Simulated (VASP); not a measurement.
# La8V8O31F (a cell with a defect) (F_O) in VASP: notebook

La8V8O31F (a cell with a defect) (F_O) is run at these levels: PBEsol; tasks: single point.

All numbers are computed with VASP 6.6.1; they aren't measurements. Logs are shortened: lines on timing, memory, paths and dates and some standing lists are left out, and cuts for length are marked.

### Step 1. The cell of the first run

The cell holds a defect, 48 atoms: a = 9.865 Å, b = 9.865 Å, c = 10.510 Å, α = 57.81°, β = 57.81°, γ = 64.37°.

### Step 2. Single point, PBEsol

Contents of INCAR:

```
ALGO = Normal
EDIFF = 1E-6
ENCUT = 520
GGA = PS
ISIF = 2
ISMEAR = -1
LASPH = T
LCHARG = F
LREAL = Auto
LWAVE = F
NBANDS = 222
NELECT = 384.0
NELM = 80
PREC = Accurate
SIGMA = 0.01
```

Contents of KPOINTS:

```
k-points
0
Gamma
  1 1 1
```

Contents of POSCAR:

```
La8V8O31F
1.0
    0.0000000000      7.4320012500      6.4878308400
    7.4320012500      0.0000000000      6.4878308400
    7.4320012500      7.4320012500      0.0000000000
La V O F
8 8 31 1
Direct
    0.0013864040     -0.0003264297      0.0002276635
    0.2476442551      0.2491378291      0.2529938022
    0.4952342558      0.5083993236      0.4915092181
    0.7497363538      0.7470365599      0.7508959840
    0.1244577126      0.6246064318      0.8757655832
    0.3717716973      0.8733099513      0.1267340950
    0.6249305755      0.1241385070      0.3752942120
    0.8820840516      0.3780615722      0.6219730651
    0.1241047586      0.6264368579      0.3735849703
    0.3747045530      0.8743167660      0.6257236931
    0.6256958814      0.1150651638      0.8849456941
    0.8748317779      0.3741924470      0.1256062808
   -0.0025854819      0.0000348163      0.5024226077
    0.2518121576      0.2506783515      0.7492385880
    0.4998543623      0.4975969106     -0.0000144928
    0.7507548599      0.7487227224      0.2511944876
    0.0027686518      0.8264787262      0.6743134142
    0.2570228331      0.0779019013      0.9219889745
    0.5035620169      0.3256930085      0.1735262501
    0.7517975627      0.5745254077      0.4253931709
    0.1285798345      0.4529568011      0.3704788118
    0.3792998854      0.7015679108      0.6203388019
    0.6303174894      0.9461559994      0.8774761843
    0.8795647953      0.2007960236      0.1215184823
    0.2019397346      0.8784319377      0.7991064308
    0.4539013968      0.1225794796      0.0538171190
    0.7012882515      0.3796039189      0.2983444287
    0.9519728522      0.6295579492      0.5470416369
    0.0783298521      0.2552809439      0.7446420028
    0.3272929738      0.5003715249      0.9962141760
    0.5777177854      0.7561744784      0.2437467596
    0.8238368924      0.0038225723      0.4996696963
    0.2491831471      0.4230997226      0.7530706280
    0.4950583093      0.6711196496      0.0039743065
    0.7467533330      0.9215833811      0.2549819802
    0.9906780736      0.1737360994      0.5083620280
    0.1196053888      0.7986830684      0.2013274356
    0.3694327778      0.0479568964      0.4534466090
    0.8709377396      0.5464474836      0.9519461110
    0.0476847685      0.3696625325      0.1302164219
    0.2972210624      0.6228826564      0.3771652048
    0.5476350702      0.8697120202      0.6302576226
    0.7976856323      0.1209832888      0.8790768480
    0.1701136786      0.9960555030      0.3288813622
    0.4254224292      0.2468942431      0.5767946692
    0.6727377924      0.4916684183      0.8262614432
    0.9233968445      0.7449464172      0.0783289873
    0.6174067144      0.3002156747      0.6997742510
```

Potentials or basis: VASP PAW PBE potentials, release 64 (La, V_sv, O, F).

Run with:

```
> cat potpaw_PBE.64/La/POTCAR potpaw_PBE.64/V_sv/POTCAR potpaw_PBE.64/O/POTCAR potpaw_PBE.64/F/POTCAR > POTCAR
> mpirun -np 1 vasp_gam > vasp.out
```

OUTCAR:

```text
EDIFF = 1E-6
   ENCUT = 520
   GGA = PS
   ISIF = 2
   ISMEAR = -1
   LASPH = T
   LREAL = Auto
   NELECT = 384.0
   NELM = 80
   PREC = Accurate

 ion  position               nearest neighbor table
   1  0.001  1.000  0.000-  37 2.43  25 2.45  24 2.45  43 2.47  47 2.53  35 2.53  29 2.53  18 2.54
                            14 3.25  16 3.25
   2  0.248  0.249  0.253-  38 2.45  21 2.45  40 2.45  26 2.48  44 2.52  30 2.52  19 2.52  36 2.54
                            13 3.24  15 3.25
   3  0.495  0.508  0.492-  41 2.38  27 2.45  22 2.45  31 2.47  48 2.52  45 2.52  33 2.52  20 2.53
                            16 3.22  14 3.25
   4  0.750  0.747  0.751-  39 2.45  28 2.45  42 2.45  23 2.48  34 2.52  32 2.52  17 2.52  46 2.54
                            15 3.24  13 3.25
   5  0.124  0.625  0.876-  47 2.46  30 2.46  17 2.46  33 2.46  25 2.52  39 2.52  40 2.52  22 2.53
                            10 3.24  12 3.24
   6  0.372  0.873  0.127-  18 2.44  44 2.47  31 2.47  34 2.47  41 2.48  37 2.50  26 2.52  23 2.52
                             9 3.21  11 3.22
   7  0.625  0.124  0.375-  35 2.46  32 2.46  19 2.46  45 2.46  24 2.52  38 2.52  42 2.52  27 2.53
                            12 3.24  10 3.24
   8  0.882  0.378  0.622-  29 2.42  46 2.44  36 2.44  28 2.46  21 2.46  20 2.47  43 2.56  48 2.62
                             9 3.18
   9  0.124  0.626  0.374-  37 1.71  28 1.71  21 1.71  41 1.71   8 3.18   6 3.21
  10  0.375  0.874  0.626-  42 1.71  38 1.71  25 1.71  22 1.72   5 3.24   7 3.24
  11  0.626  0.115  0.885-  23 1.69  26 1.69  43 1.69  48 1.84   6 3.22
  12  0.875  0.374  0.126-  40 1.71  39 1.71  24 1.71  27 1.72   7 3.24   5 3.24
  13  0.997  0.000  0.502-  17 1.71  32 1.71  44 1.71  36 1.72   2 3.24   4 3.25
  14  0.252  0.251  0.749-  45 1.71  33 1.71  18 1.71  29 1.72   3 3.25   1 3.25
  15  0.500  0.498  1.000-  19 1.71  30 1.71  34 1.71  46 1.72   4 3.24   2 3.25
  16  0.751  0.749  0.251-  47 1.71  35 1.71  31 1.72  20 1.72   3 3.22   1 3.25
  17  0.003  0.826  0.674-  13 1.71   5 2.46   4 2.52
  18  0.257  0.078  0.922-  14 1.71   6 2.44   1 2.54
  19  0.504  0.326  0.174-  15 1.71   7 2.46   2 2.52
  20  0.752  0.575  0.425-  16 1.72   8 2.47   3 2.53
  21  0.129  0.453  0.370-   9 1.71   2 2.45   8 2.46
  22  0.379  0.702  0.620-  10 1.72   3 2.45   5 2.53
[... 24 lines left out ...]
  47  0.923  0.745  0.078-  16 1.71   5 2.46   1 2.53
  48  0.617  0.300  0.700-  11 1.84   3 2.52   8 2.62

  LATTYP: Found a body centered tetragonal cell.
 ALAT       =    10.5104369633
 C/A-ratio  =     1.2345501643

  Lattice vectors:

 A1 = (   0.0000000000,  -7.4320012500,  -6.4878308400)
 A2 = (   0.0000000000,   7.4320012500,  -6.4878308400)
 A3 = (   7.4320012500,   0.0000000000,   6.4878308400)

Analysis of symmetry for initial positions (statically):
=====================================================================
 Subroutine PRICEL returns:
 Original cell was already a primitive cell.

 Routine SETGRP: Setting up the symmetry group for a
 body centered tetragonal supercell.

 Subroutine GETGRP returns: Found  1 space group operations
 (whereof  1 operations were pure point group operations)
 out of a pool of 16 trial point group operations.

The static configuration has the point symmetry C_1 .

Analysis of symmetry for dynamics (positions and initial velocities):
=====================================================================
 Subroutine PRICEL returns:
 Original cell was already a primitive cell.

 Routine SETGRP: Setting up the symmetry group for a
 body centered tetragonal supercell.

 Subroutine GETGRP returns: Found  1 space group operations
 (whereof  1 operations were pure point group operations)
 out of a pool of 16 trial point group operations.

The dynamic configuration has the point symmetry C_1 .

 Subroutine INISYM returns: Found  1 space group operations
 (whereof  1 operations are pure point group operations),
 and found     1 'primitive' translations

----------------------------------------------------------------------------------------

                                     Primitive cell

  volume of cell :     716.7060

  direct lattice vectors                    reciprocal lattice vectors
     0.000000000  7.432001250  6.487830840    -0.067276630  0.067276630  0.077067361
     7.432001250  0.000000000  6.487830840     0.067276630 -0.067276630  0.077067361
     7.432001250  7.432001250  0.000000000     0.067276630  0.067276630 -0.077067361

  length of vectors
     9.865424045  9.865424045 10.510436963     0.122440467  0.122440467  0.122440467

  position of ions in fractional coordinates (direct lattice)
     0.001386404  0.999673570  0.000227663
     0.247644255  0.249137829  0.252993802
     0.495234256  0.508399324  0.491509218
     0.749736354  0.747036560  0.750895984
     0.124457713  0.624606432  0.875765583
     0.371771697  0.873309951  0.126734095
[... 40 lines left out ...]
[... 51 lines left out ...]
   NGXF,Y,Z  is equivalent  to a cutoff of  26.96, 26.96, 25.31 a.u.
 SYSTEM =  unknown system
   PREC   = accura    normal or accurate (medium, high low for compatibility)
   ISTART =      0    job   : 0-new  1-cont  2-samecut
   ICHARG =      2    charge: 1-file 2-atom 10-const
   ISPIN  =      1    spin polarized calculation?
   LNONCOLLINEAR =      F non collinear calculations
   LSORBIT =      F    spin-orbit coupling
   LASPH  =      T    aspherical Exc in radial PAW
   ENCUT  =  520.0 eV  38.22 Ry    6.18 a.u.  18.34 18.34 19.54*2*pi/ulx,y,z
   NELM   =     80;   NELMIN=  2; NELMDL= -5     # of ELM steps
   EDIFF  = 0.1E-05   stopping-criterion for ELM
   LREAL  =      T    real-space projection
   EDIFFG = 0.1E-04   stopping-criterion for IOM
   NSW    =      0    number of steps for IOM
   IBRION =     -1    ionic relax: 0-MD 1-quasi-New 2-CG
   NFREE  =      0    steps in history (QN), initial steepest desc. (CG)
   ISIF   =      2    stress and relaxation
   ISYM   =      2    0-nonsym 1-usesym 2-fastsym
   POTIM  = 0.5000    time-step for ionic-motion
   TEBEG  =    0.0;   TEEND  =   0.0 temperature during run
   PSTRESS=    0.0 pullay stress
   NELECT =     384.0000    total number of electrons
   NUPDOWN=      -1.0000    fix difference up-down
   EMIN   =  10.00;   EMAX   =-10.00  energy-range for DOS
   EFERMI =   0.00;   METHOD = LEGACY
   ISMEAR =    -1;   SIGMA  =   0.01  broadening in eV -4-tet -1-fermi 0-gaus
   EFERMI_NEDOS =   21; number of points for ismear=-14 and -15
   IALGO  =     38    algorithm
   IMIX   =      4    mixing-type and parameters
     AMIX     =   0.40;   BMIX     =  1.00
     AMIX_MAG =   1.60;   BMIX_MAG =  1.00
  volume/ion in A,a.u.               =      14.93       100.76
  Fermi-wavevector in a.u.,A,eV,Ry     =   1.329653  2.512679 24.054778  1.767976
  Thomas-Fermi vector in A             =   2.458799
   LORBIT       =      0    0 simple, 1 ext, 2 COOP (PROOUT), +10 PAW based schemes
   GGA     = PS    functional components
   LHFCALC =     F    Hartree Fock is set to
   AEXX    =    0.0000 exact exchange contribution
   IVDW    =     0    specifies the selected vdW correction
   LEPSILON=     F    determine dielectric tensor
   LRPA    =     F    only Hartree local field effects (RPA)
 non-spin polarized calculation
  energy-cutoff  :      520.00
  volume of cell :      716.71
 maximum number of plane-waves:      9657
 NGX is ok and might be reduce to    80
   NGX = 37   NGY = 37   NGZ = 39

 number of electron     383.9999988 magnetization

 Free energy of the ion-electron system (eV)
  ---------------------------------------------------
  ext. energy  EPLUGINS =         0.00000000
  ---------------------------------------------------
  free energy    TOTEN  =      -436.14832277 eV

  energy without entropy =     -436.14832277  energy(sigma->0) =     -436.14832277

 E-fermi :   2.8441     XC(G=0): -10.0306

 val. band max:        2.5525964293   @ k =   0.0000   0.0000   0.0000
 cond. band min:       5.0626688234   @ k =   0.0000   0.0000   0.0000
 fundamental gap:      2.5100723942
 Fermi energy:         2.8441395607

 k-point     1 :       0.0000    0.0000    0.0000
  band No.  band energies     occupation
      1     -61.7838      2.00000
      2     -60.6979      2.00000
      3     -60.5749      2.00000
      4     -60.5396      2.00000
      5     -60.5175      2.00000
      6     -60.5173      2.00000
[... 196 lines left out ...]
    203       6.5126      0.00000
    204       6.5417      0.00000
 [bands above 204 left out]

------------------------ aborting loop because EDIFF is reached ----------------------------------------

  FORCE on cell =-STRESS in cart. coord.  units (eV):
  Direction    XX          YY          ZZ          XY          YZ          ZX
  --------------------------------------------------------------------------------------
  -------------------------------------------------------------------------------------
  Total       -9.6212944     -6.9737819     -5.3482934     -0.0027670     -0.8195968      0.0013200
  in kB      -21.5081485    -15.5897045    -11.9559681     -0.0061855     -1.8321870      0.0029509
  external PRESSURE =     -16.3512737 kB  Pullay stress =       0.0000000 kB

 VOLUME and BASIS-vectors are now :
 -----------------------------------------------------------------------------
  energy-cutoff  :      520.00
  volume of cell :      716.71
      direct lattice vectors                 reciprocal lattice vectors
     0.000000000  7.432001250  6.487830840    -0.067276630  0.067276630  0.077067361
     7.432001250  0.000000000  6.487830840     0.067276630 -0.067276630  0.077067361
     7.432001250  7.432001250  0.000000000     0.067276630  0.067276630 -0.077067361

 POSITION                                       TOTAL-FORCE (eV/Angst)
 -----------------------------------------------------------------------------------
      7.43127      0.01200      6.49471         0.000975      0.271719      0.045406
      3.73184      3.72074      3.22304         0.340153     -0.010467     -0.052476
      7.43132      7.33348      6.51140         0.000303     -0.128990      0.021419
     11.13264     11.15270      9.71081        -0.341685     -0.010237     -0.052005
     11.15077      7.43366      4.85980        -0.005727      0.001338      0.006703
      7.43233      3.70490      8.07788        -0.001187     -0.012469     -0.517736
[... 40 lines left out ...]
      6.11858      7.44483     10.82393        -0.029682     -0.034986      0.050918
      7.43193      9.78929      5.95338        -0.000335      0.286648     -0.258139
 -----------------------------------------------------------------------------------
    total drift:                                0.005443      0.016414     -0.026947

  FREE ENERGIE OF THE ION-ELECTRON SYSTEM (eV)
  ---------------------------------------------------
  free  energy   TOTEN  =      -436.1483227680 eV

  energy  without entropy=     -436.1483227680  energy(sigma->0) =     -436.14832277
```

It took 14 min on 1 thread of Intel Xeon Platinum 8259CL at 2.50GHz (Skylake/Cascade Lake), shared host; peak memory 1 GiB.

Results:

- Free energy: -436.1483 eV
- Largest force: 0.939 eV/Å

Forces on the atoms (eV/Å):
```
La   0.001  0.272  0.045
La   0.340 -0.010 -0.052
La   0.000 -0.129  0.021
La  -0.342 -0.010 -0.052
La  -0.006  0.001  0.007
La  -0.001 -0.012 -0.518
La   0.008  0.002  0.006
La  -0.001 -0.070  0.330
V   -0.001  0.028 -0.001
V   -0.013  0.003 -0.042
V    0.001 -0.116 -0.373
V    0.015  0.002 -0.041
V   -0.048 -0.007 -0.030
V    0.002 -0.084  0.090
V    0.047 -0.006 -0.030
V    0.001  0.093  0.016
O    0.042  0.027 -0.055
O    0.000  0.180 -0.058
O   -0.042  0.028 -0.055
O    0.000  0.081 -0.051
O   -0.079 -0.001 -0.067
O   -0.071  0.008 -0.039
O    0.636  0.118  0.680
O   -0.104 -0.008 -0.057
O    0.102 -0.007 -0.056
O   -0.636  0.119  0.680
O    0.070  0.007 -0.040
O    0.080 -0.001 -0.068
O    0.000 -0.095 -0.093
O   -0.046 -0.018 -0.048
O    0.000 -0.188 -0.031
O    0.046 -0.018 -0.048
O    0.019  0.030  0.019
O    0.132 -0.003  0.117
O    0.029 -0.035  0.050
O    0.110  0.006  0.027
O    0.000 -0.074  0.093
O   -0.011 -0.125  0.074
O    0.011 -0.125  0.074
O   -0.009  0.120  0.071
O    0.000  0.034  0.073
O    0.009  0.119  0.071
O   -0.001 -0.417 -0.595
O   -0.130 -0.002  0.117
O   -0.020  0.030  0.018
O   -0.109  0.007  0.026
O   -0.030 -0.035  0.051
F    0.000  0.287 -0.258
```

Levels at points of the mesh, in eV from the Fermi level:
```csv
k point,band 189,band 190,band 191,band 192,band 193,band 194,band 195,band 196
"(0.00, 0.00, 0.00)",-0.50,-0.49,-0.44,-0.29,2.22,2.39,2.94,2.97
```

Caveat: the k points lie up to 0.77 Å⁻¹ apart; the cell carries a net charge on a neutralising background, which shifts energy and pressure; the cell is charged against a uniform background, so pressure and absolute levels hang on convention; the PAW data sets were made with another functional, which shifts forces and pressure a little; spin-orbit coupling is left out, which moves the levels of the heavy elements.

### Step 3. Single point, PBEsol

Contents of INCAR:

```
SYSTEM = La8V8O31F
PREC = Accurate
ENCUT = 520
EDIFF = 1E-6
ISMEAR = -1
SIGMA = 0.01
LREAL = Auto
LASPH = .TRUE.
NELM = 100
ALGO = Normal
ISIF = 2
LWAVE = .FALSE.
LCHARG = .FALSE.
GGA = PS
NBANDS = 222
NELECT = 384.0
```

Contents of KPOINTS:

```
Automatic mesh
0
G
  1 1 1
  0 0 0
```

Contents of POSCAR:

```
La8V8O31F
1.0
    0.0000000000      7.4320012500      6.4878308400
    7.4320012500      0.0000000000      6.4878308400
    7.4320012500      7.4320012500      0.0000000000
La V O F
8 8 31 1
Direct
    0.0009817160     -0.0000505547     -0.0000506184
    0.2483796336      0.2485710775      0.2521098410
    0.4954198507      0.5079473605      0.4919616383
    0.7490161466      0.7479221125      0.7514654821
    0.1243584042      0.6246085059      0.8757289615
    0.3722876120      0.8738986474      0.1261517780
    0.6248013097      0.1241706025      0.3752863268
    0.8820651281      0.3776557237      0.6223808593
    0.1242755880      0.6263660005      0.3736531476
    0.3745849539      0.8743344907      0.6256859133
    0.6263475162      0.1143916937      0.8856106351
    0.8746889646      0.3742340301      0.1255947837
   -0.0028035118      0.0002083632      0.5024186071
    0.2518795744      0.2506363429      0.7492840755
    0.4998122982      0.4975961180     -0.0001914119
    0.7509225395      0.7484404668      0.2514774778
    0.0024004670      0.8267825564      0.6746959490
    0.2563406819      0.0777990897      0.9220972441
    0.5038830785      0.3253111414      0.1732231352
    0.7519023691      0.5742160897      0.4257048380
    0.1288868734      0.4527388853      0.3704529669
    0.3790956820      0.7015291334      0.6203143134
    0.6288275923      0.9452078265      0.8780395430
    0.8793725696      0.2007827920      0.1215728628
    0.2017832418      0.8783829640      0.7991283063
    0.4520406395      0.1220092816      0.0547584032
    0.7010202186      0.3796313445      0.2983942556
    0.9520391750      0.6295853752      0.5472507378
    0.0785285012      0.2555998488      0.7443124580
    0.3270213013      0.5004940369      0.9960823364
    0.5779445240      0.7557229204      0.2441910804
    0.8235564831      0.0039509379      0.4995448803
    0.2492858179      0.4231529716      0.7532077982
    0.4947043592      0.6708516261      0.0043471016
    0.7466905512      0.9216069887      0.2551447718
    0.9908838146      0.1741160184      0.5076693041
    0.1195008001      0.7986955184      0.2013176186
    0.3693482284      0.0480505559      0.4534301450
    0.8709276548      0.5464651680      0.9518570313
    0.0475921086      0.3697061357      0.1301273775
    0.2975843552      0.6227984056      0.3772527407
    0.5474989865      0.8697999675      0.6302091963
    0.7994124612      0.1220783034      0.8779784714
    0.1698708362      0.9956788385      0.3291429130
    0.4257214803      0.2467627742      0.5767537870
    0.6726405600      0.4923560329      0.8258752514
    0.9235224679      0.7447817281      0.0783124808
    0.6179518904      0.3004051771      0.6995986280
```

Potentials or basis: VASP PAW PBE potentials, release 64 (La, V_sv, O, F).

Run with:

```
> cat potpaw_PBE.64/La/POTCAR potpaw_PBE.64/V_sv/POTCAR potpaw_PBE.64/O/POTCAR potpaw_PBE.64/F/POTCAR > POTCAR
> mpirun -np 1 vasp_gam > vasp.out
```

Run time: 16 min. Hardware: 1 thread of Intel Xeon Platinum 8259CL at 2.50GHz (Skylake/Cascade Lake), shared host; peak memory 0.99 GiB.

The run converged. Its results:

```yaml
Free_energy: -436.0763 eV
Largest_force: 1.465 eV/Å
```

Forces on the atoms (eV/Å):
```
La   0.001  0.407  0.066
La   0.512 -0.014 -0.080
La   0.001 -0.193  0.033
La  -0.514 -0.014 -0.080
La  -0.008  0.003  0.010
La  -0.002 -0.019 -0.781
La   0.011  0.004  0.010
La  -0.001 -0.108  0.494
V   -0.001  0.033 -0.005
V   -0.020 -0.003 -0.059
V    0.001 -0.185 -0.548
V    0.023 -0.001 -0.061
V   -0.070 -0.007 -0.049
V    0.002 -0.119  0.135
V    0.068 -0.007 -0.048
V    0.001  0.136  0.032
O    0.063 -0.018 -0.035
O    0.001  0.210 -0.040
O   -0.063 -0.018 -0.035
O    0.001  0.066 -0.034
O   -0.056 -0.001 -0.053
O   -0.048  0.011 -0.014
O    0.997  0.185  1.058
O   -0.099 -0.012 -0.042
O    0.096 -0.012 -0.042
O   -0.996  0.186  1.058
O    0.046  0.011 -0.015
O    0.057 -0.001 -0.054
O    0.000 -0.084 -0.095
O   -0.068  0.032 -0.026
O    0.000 -0.229 -0.004
O    0.068  0.032 -0.026
O   -0.031  0.044 -0.018
O    0.140 -0.002  0.131
O   -0.017 -0.052  0.028
O    0.110  0.011 -0.002
O   -0.001 -0.049  0.091
O   -0.017 -0.128  0.066
O    0.018 -0.128  0.066
O   -0.013  0.120  0.061
O    0.000 -0.006  0.063
O    0.014  0.119  0.060
O   -0.001 -0.677 -0.936
O   -0.138 -0.002  0.130
O    0.027  0.044 -0.018
O   -0.108  0.012 -0.003
O    0.015 -0.052  0.027
F    0.000  0.472 -0.416
```

Levels at points of the mesh, in eV from the Fermi level:
```tsv
k point	band 190	band 191	band 192	band 193	band 194	band 195
(0.00, 0.00, 0.00)	-0.47	-0.42	-0.27	2.05	2.23	2.78
```

Caveat: the k points lie up to 0.77 Å⁻¹ apart; the cell carries a net charge on a neutralising background, which shifts energy and pressure; the cell is charged against a uniform background, so pressure and absolute levels hang on convention; the PAW data sets were made with another functional, which shifts forces and pressure a little; spin-orbit coupling is left out, which moves the levels of the heavy elements.
